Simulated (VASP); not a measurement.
# BW2 (I4/mcm) in VASP: single point with PBEsol

Aim: the single point of BW2 with PBEsol.

Program: VASP 6.6.1. These are calculated values, not measurements. Logs are shortened: lines on timing, memory, paths and dates and some standing lists are left out, and cuts for length are marked.

### Step 1. The cell of the first run

The structure is tetragonal, space group I4/mcm (No. 140). Conventional cell: a = 5.536 Å, b = 5.536 Å, c = 4.751 Å, α = 90.00°, β = 90.00°, γ = 90.00°. Within 3.1 Å of B (site symmetry 422) lie 8 W at 2.37 Å and 2 B at 2.38 Å. W (site symmetry m2m) has 4 B at 2.37 Å and 11 W at 2.66 to 3.03 Å within 3.1 Å.

### Step 2. Single point, PBEsol

File INCAR:

```
SYSTEM = BW2
PREC     = Accurate       ! precision mode
ENCUT    = 520            ! plane-wave cutoff, eV
EDIFF    = 1E-7           ! SCF threshold, eV
ISMEAR   = 0              ! smearing method
SIGMA    = 0.15           ! smearing width, eV
LREAL    = .FALSE.        ! projectors in reciprocal space
LASPH    = .TRUE.         ! aspherical terms in the spheres
NELM     = 60             ! most SCF steps
ALGO     = Fast           ! electronic algorithm
ISIF     = 2              ! what is computed and relaxed
LWAVE    = .FALSE.        ! write WAVECAR
LCHARG   = .FALSE.        ! write CHGCAR
GGA      = PS             ! functional
NBANDS   = 40             ! bands
```

File KPOINTS:

```
Automatic mesh
0
G
  12 12 12
  0 0 0
```

File POSCAR:

```
BW2
1.0
   -2.7680819019      2.7680819019      2.3753096270
    2.7680819019     -2.7680819019      2.3753096270
    2.7680819019      2.7680819019     -2.3753096270
B W
2 4
Direct
    0.2500000000      0.2500000000      0.0000000000
    0.7500000000      0.7500000000      0.0000000000
    0.6699250788      0.1699250788      0.8398501576
    0.1699250788      0.3300749212      0.5000000000
    0.3300749212      0.8300749212      0.1601498424
    0.8300749212      0.6699250788      0.5000000000
```

Potentials or basis: VASP PAW PBE potentials, release 64 (B, W_sv).

Started as:

```
$ cat potpaw_PBE.64/B/POTCAR potpaw_PBE.64/W_sv/POTCAR > POTCAR
$ mpirun -np 1 vasp_std > vasp.out
```

OUTCAR:

```text
SYSTEM = BW2
   PREC = Accurate
   ENCUT = 520
   EDIFF = 1E-7
   ISMEAR = 0
   LREAL = .FALSE.
   LASPH = .TRUE.
   NELM = 60
   ISIF = 2
   GGA = PS

 ion  position               nearest neighbor table
   1  0.250  0.250  0.000-   6 2.37   5 2.37   3 2.37   4 2.37   5 2.37   4 2.37   6 2.37   3 2.37

   2  0.750  0.750  0.000-   5 2.37   4 2.37   3 2.37   5 2.37   6 2.37   6 2.37   3 2.37   4 2.37

   3  0.670  0.170  0.840-   1 2.37   2 2.37   1 2.37   2 2.37   5 2.66   5 2.69   5 2.69   4 2.91
                             6 2.91   6 2.91   4 2.91   6 3.03   4 3.03   4 3.03   6 3.03
   4  0.170  0.330  0.500-   2 2.37   1 2.37   1 2.37   2 2.37   6 2.66   6 2.69   6 2.69   5 2.91
                             5 2.91   3 2.91   3 2.91   3 3.03   3 3.03   5 3.03   5 3.03
   5  0.330  0.830  0.160-   1 2.37   2 2.37   1 2.37   2 2.37   3 2.66   3 2.69   3 2.69   4 2.91
                             6 2.91   6 2.91   4 2.91   4 3.03   6 3.03   4 3.03   6 3.03
   6  0.830  0.670  0.500-   1 2.37   2 2.37   2 2.37   1 2.37   4 2.66   4 2.69   4 2.69   3 2.91
                             5 2.91   5 2.91   3 2.91   3 3.03   3 3.03   5 3.03   5 3.03

  LATTYP: Found a body centered tetragonal cell.
 ALAT       =     5.5361638038
 C/A-ratio  =     0.8581067003

  Lattice vectors:

 A1 = (  -2.7680819019,   2.7680819019,   2.3753096270)
 A2 = (   2.7680819019,  -2.7680819019,   2.3753096270)
 A3 = (   2.7680819019,   2.7680819019,  -2.3753096270)

Analysis of symmetry for initial positions (statically):
=====================================================================
 Subroutine PRICEL returns:
 Original cell was already a primitive cell.

 Routine SETGRP: Setting up the symmetry group for a
 body centered tetragonal supercell.

 Subroutine GETGRP returns: Found 16 space group operations
 (whereof  8 operations were pure point group operations)
 out of a pool of 16 trial point group operations.

The static configuration has the point symmetry C_4h.
 The point group associated with its full space group is D_4h.

Analysis of symmetry for dynamics (positions and initial velocities):
=====================================================================
 Subroutine PRICEL returns:
 Original cell was already a primitive cell.

 Routine SETGRP: Setting up the symmetry group for a
 body centered tetragonal supercell.

 Subroutine GETGRP returns: Found 16 space group operations
 (whereof  8 operations were pure point group operations)
 out of a pool of 16 trial point group operations.

The dynamic configuration has the point symmetry C_4h.
 The point group associated with its full space group is D_4h.

 Subroutine INISYM returns: Found 16 space group operations
 (whereof  8 operations are pure point group operations),
 and found     1 'primitive' translations

----------------------------------------------------------------------------------------

                                     Primitive cell

  volume of cell :      72.8011

  direct lattice vectors                    reciprocal lattice vectors
    -2.768081902  2.768081902  2.375309627     0.000000000  0.180630494  0.210498873
     2.768081902 -2.768081902  2.375309627     0.180630494  0.000000000  0.210498873
     2.768081902  2.768081902 -2.375309627     0.180630494  0.180630494  0.000000000

  length of vectors
     4.578935537  4.578935537  4.578935537     0.277375469  0.277375469  0.255450094

  position of ions in fractional coordinates (direct lattice)
     0.250000000  0.250000000  0.000000000
     0.750000000  0.750000000  0.000000000
     0.669925079  0.169925079  0.839850158
     0.169925079  0.330074921  0.500000000
     0.330074921  0.830074921  0.160149842
     0.830074921  0.669925079  0.500000000

  ion indices of the primitive-cell ions
   primitive index   ion index
                 1           1
                 2           2
                 3           3
                 4           4
                 5           5
                 6           6

----------------------------------------------------------------------------------------

 KPOINTS: Automatic mesh

Automatic generation of k-mesh.
 Grid dimensions read from file:
 generate k-points for:   12   12   12

 Generating k-lattice:

  Cartesian coordinates                     Fractional coordinates (reciprocal lattice)
     0.000000000  0.015052541  0.017541573     0.083333333  0.000000000  0.000000000
     0.015052541  0.000000000  0.017541573     0.000000000  0.083333333  0.000000000
     0.015052541  0.015052541  0.000000000     0.000000000  0.000000000  0.083333333

  Length of vectors
     0.023114622  0.023114622  0.021287508

  Shift w.r.t. Gamma in fractional coordinates (k-lattice)
     0.000000000  0.000000000  0.000000000

 Subroutine IBZKPT returns following result:
 ===========================================

 Found    163 irreducible k-points:

 Following reciprocal coordinates:
            Coordinates               Weight
  0.000000  0.000000  0.000000      1.000000
  0.083333  0.000000 -0.000000      8.000000
  0.166667  0.000000 -0.000000      8.000000
  0.250000  0.000000 -0.000000      8.000000
  0.333333  0.000000 -0.000000      8.000000
  0.416667  0.000000 -0.000000      8.000000
[... 16 lines left out ...]
  0.500000  0.166667 -0.000000     16.000000
 -0.416667  0.166667  0.000000     16.000000
 [... further k-points ...]
   k-points           NKPTS =    163   k-points in BZ     NKDIM =    163   number of bands    NBANDS=     40
   number of dos      NEDOS =    301   number of ions     NIONS =      6
   total plane-waves  NPLWV =  46656
   dimension x,y,z NGX =    36 NGY =   36 NGZ =   36
   dimension x,y,z NGXF=    72 NGYF=   72 NGZF=   72
   ions per type =               2   4
   NGX,Y,Z   is equivalent  to a cutoff of  13.07, 13.07, 13.07 a.u.
   NGXF,Y,Z  is equivalent  to a cutoff of  26.14, 26.14, 26.14 a.u.
 SYSTEM =  BW2
   PREC   = accura    normal or accurate (medium, high low for compatibility)
   ISTART =      0    job   : 0-new  1-cont  2-samecut
   ICHARG =      2    charge: 1-file 2-atom 10-const
   ISPIN  =      1    spin polarized calculation?
   LNONCOLLINEAR =      F non collinear calculations
   LSORBIT =      F    spin-orbit coupling
   LASPH  =      T    aspherical Exc in radial PAW
   ENCUT  =  520.0 eV  38.22 Ry    6.18 a.u.   8.51  8.51  8.51*2*pi/ulx,y,z
   NELM   =     60;   NELMIN=  2; NELMDL= -5     # of ELM steps
   EDIFF  = 0.1E-06   stopping-criterion for ELM
   LREAL  =      F    real-space projection
   EDIFFG = 0.1E-05   stopping-criterion for IOM
   NSW    =      0    number of steps for IOM
   IBRION =     -1    ionic relax: 0-MD 1-quasi-New 2-CG
   NFREE  =      0    steps in history (QN), initial steepest desc. (CG)
   ISIF   =      2    stress and relaxation
   ISYM   =      2    0-nonsym 1-usesym 2-fastsym
   POTIM  = 0.5000    time-step for ionic-motion
   TEBEG  =    0.0;   TEEND  =   0.0 temperature during run
   PSTRESS=    0.0 pullay stress
   NELECT =      62.0000    total number of electrons
   NUPDOWN=      -1.0000    fix difference up-down
   EMIN   =  10.00;   EMAX   =-10.00  energy-range for DOS
   EFERMI =   0.00;   METHOD = LEGACY
   ISMEAR =     0;   SIGMA  =   0.15  broadening in eV -4-tet -1-fermi 0-gaus
   EFERMI_NEDOS =   21; number of points for ismear=-14 and -15
   IALGO  =     68    algorithm
   IMIX   =      4    mixing-type and parameters
     AMIX     =   0.40;   BMIX     =  1.00
     AMIX_MAG =   1.60;   BMIX_MAG =  1.00
  volume/ion in A,a.u.               =      12.13        81.88
  Fermi-wavevector in a.u.,A,eV,Ry     =   1.551765  2.932411 32.762495  2.407975
  Thomas-Fermi vector in A             =   2.656238
   LORBIT       =      0    0 simple, 1 ext, 2 COOP (PROOUT), +10 PAW based schemes
   GGA     = PS    functional components
   LHFCALC =     F    Hartree Fock is set to
   AEXX    =    0.0000 exact exchange contribution
   IVDW    =     0    specifies the selected vdW correction
   LEPSILON=     F    determine dielectric tensor
   LRPA    =     F    only Hartree local field effects (RPA)
 non-spin polarized calculation
 RMM-DIIS sequential band-by-band and
 Gauss-broadening in eV      SIGMA  =   0.15
  energy-cutoff  :      520.00
  volume of cell :       72.80
 maximum number of plane-waves:      1984
 NGX is ok and might be reduce to    36
   NGX = 17   NGY = 17   NGZ = 17

 number of electron      62.0000001 magnetization

 Free energy of the ion-electron system (eV)
  ---------------------------------------------------
  ext. energy  EPLUGINS =         0.00000000
  ---------------------------------------------------
  free energy    TOTEN  =       -71.10309853 eV

  energy without entropy =      -71.06532903  energy(sigma->0) =      -71.08421378

 E-fermi :  11.4914     XC(G=0): -13.8287

 val. band max:       11.4897908067   @ k =  -0.4167   0.5000   0.1667
 cond. band min:      11.4933165812   @ k =   0.5000   0.5000   0.5000
 fundamental gap:      0.0035257745
 Fermi energy:        11.4914085149

 k-point     1 :       0.0000    0.0000    0.0000
  band No.  band energies     occupation
      1     -62.6320      2.00000
      2     -62.5420      2.00000
      3     -62.4682      2.00000
      4     -62.4682      2.00000
      5     -27.2249      2.00000
      6     -27.1883      2.00000
[... 32 lines left out ...]
     39      17.1876      0.00000
     40      17.3367      0.00000

 k-point     2 :       0.0833    0.0000   -0.0000
  band No.  band energies     occupation
      1     -62.6291      2.00000
      2     -62.5415      2.00000
      3     -62.4703      2.00000
      4     -62.4697      2.00000
      5     -27.2420      2.00000
      6     -27.2073      2.00000
[... 32 lines left out ...]
     39      16.9852      0.00000
     40      17.4929      0.00000

 k-point     3 :       0.1667    0.0000   -0.0000
  band No.  band energies     occupation
      1     -62.6205      2.00000
      2     -62.5399      2.00000
      3     -62.4764      2.00000
      4     -62.4739      2.00000
      5     -27.2782      2.00000
      6     -27.2452      2.00000
[... 853 lines left out ...]
  band No.  band energies     occupation
      1     -62.5728      2.00000
      2     -62.5397      2.00000
      3     -62.5098      2.00000
      4     -62.4891      2.00000
      5     -27.3550      2.00000
      6     -27.2638      2.00000
[... 32 lines left out ...]
     39      15.4875      0.00000
     40      15.9535      0.00000

 k-point    24 :      -0.4167    0.1667    0.0000
  band No.  band energies     occupation
      1     -62.5901      2.00000
      2     -62.5400      2.00000
      3     -62.5000      2.00000
      4     -62.4812      2.00000
      5     -27.3264      2.00000
      6     -27.2584      2.00000
[... 32 lines left out ...]
     39      15.7082      0.00000
     40      16.3580      0.00000

 [... further k-points ...]
[... 5 lines left out ...]
  --------------------------------------------------------------------------------------
  -------------------------------------------------------------------------------------
  Total        0.3614325      0.3614325      0.3128085      0.0000000      0.0000000      0.0000000
  in kB        7.9542576      7.9542576      6.8841617      0.0000000      0.0000000      0.0000000
  external PRESSURE =       7.5975590 kB  Pullay stress =       0.0000000 kB

 VOLUME and BASIS-vectors are now :
 -----------------------------------------------------------------------------
  energy-cutoff  :      520.00
  volume of cell :       72.80
      direct lattice vectors                 reciprocal lattice vectors
    -2.768081902  2.768081902  2.375309627     0.000000000  0.180630494  0.210498873
     2.768081902 -2.768081902  2.375309627     0.180630494  0.000000000  0.210498873
     2.768081902  2.768081902 -2.375309627     0.180630494  0.180630494  0.000000000

 POSITION                                       TOTAL-FORCE (eV/Angst)
 -----------------------------------------------------------------------------------
      0.00000      0.00000      1.18765         0.000000      0.000000      0.000000
      0.00000      0.00000      3.56296        -0.000000      0.000000      0.000000
      0.94073      3.70881      0.00000         0.000710      0.000710      0.000000
      1.82735      0.94073      0.00000        -0.000710      0.000710     -0.000000
      1.82735     -0.94073      2.37531        -0.000710     -0.000710      0.000000
      0.94073      1.82735      2.37531         0.000710     -0.000710     -0.000000
 -----------------------------------------------------------------------------------
    total drift:                                0.000000      0.000000     -0.000000

  FREE ENERGIE OF THE ION-ELECTRON SYSTEM (eV)
  ---------------------------------------------------
  free  energy   TOTEN  =       -71.1030985279 eV

  energy  without entropy=      -71.0653290298  energy(sigma->0) =      -71.08421378
```

Wall time 7.2 min (1 thread of Intel Xeon Platinum 8488C (Sapphire Rapids), shared host); peak memory 0.46 GiB.

What came out:

| Quantity | Value |
| --- | --- |
| Free energy | -71.1031 eV |
| Pressure | 0.8 GPa |
| Band gap on the k mesh | zero (bands 31 and 32 overlap by 1.10 eV) |

Stress tensor (GPa, compression positive):
```
0.80 0.00 0.00
0.00 0.80 0.00
0.00 0.00 0.69
```

Levels at points of the mesh, in eV from the Fermi level:
```csv
k point,band 29,band 30,band 31,band 32,band 33,band 34
"(0.00, 0.00, 0.00)",-1.59,-1.17,0.02,0.82,0.82,1.42
"(0.50, 0.00, 0.00)",-1.73,-1.73,0.30,0.30,1.97,1.97
"(0.50, 0.50, 0.00)",-1.29,-0.59,-0.49,0.34,0.39,0.67
"(0.50, 0.50, 0.50)",-1.91,-1.85,-1.11,0.00,0.00,0.24
```

Caveat: the PAW data sets were made with another functional, which shifts forces and pressure a little; spin-orbit coupling is left out, which moves the levels of the heavy elements.
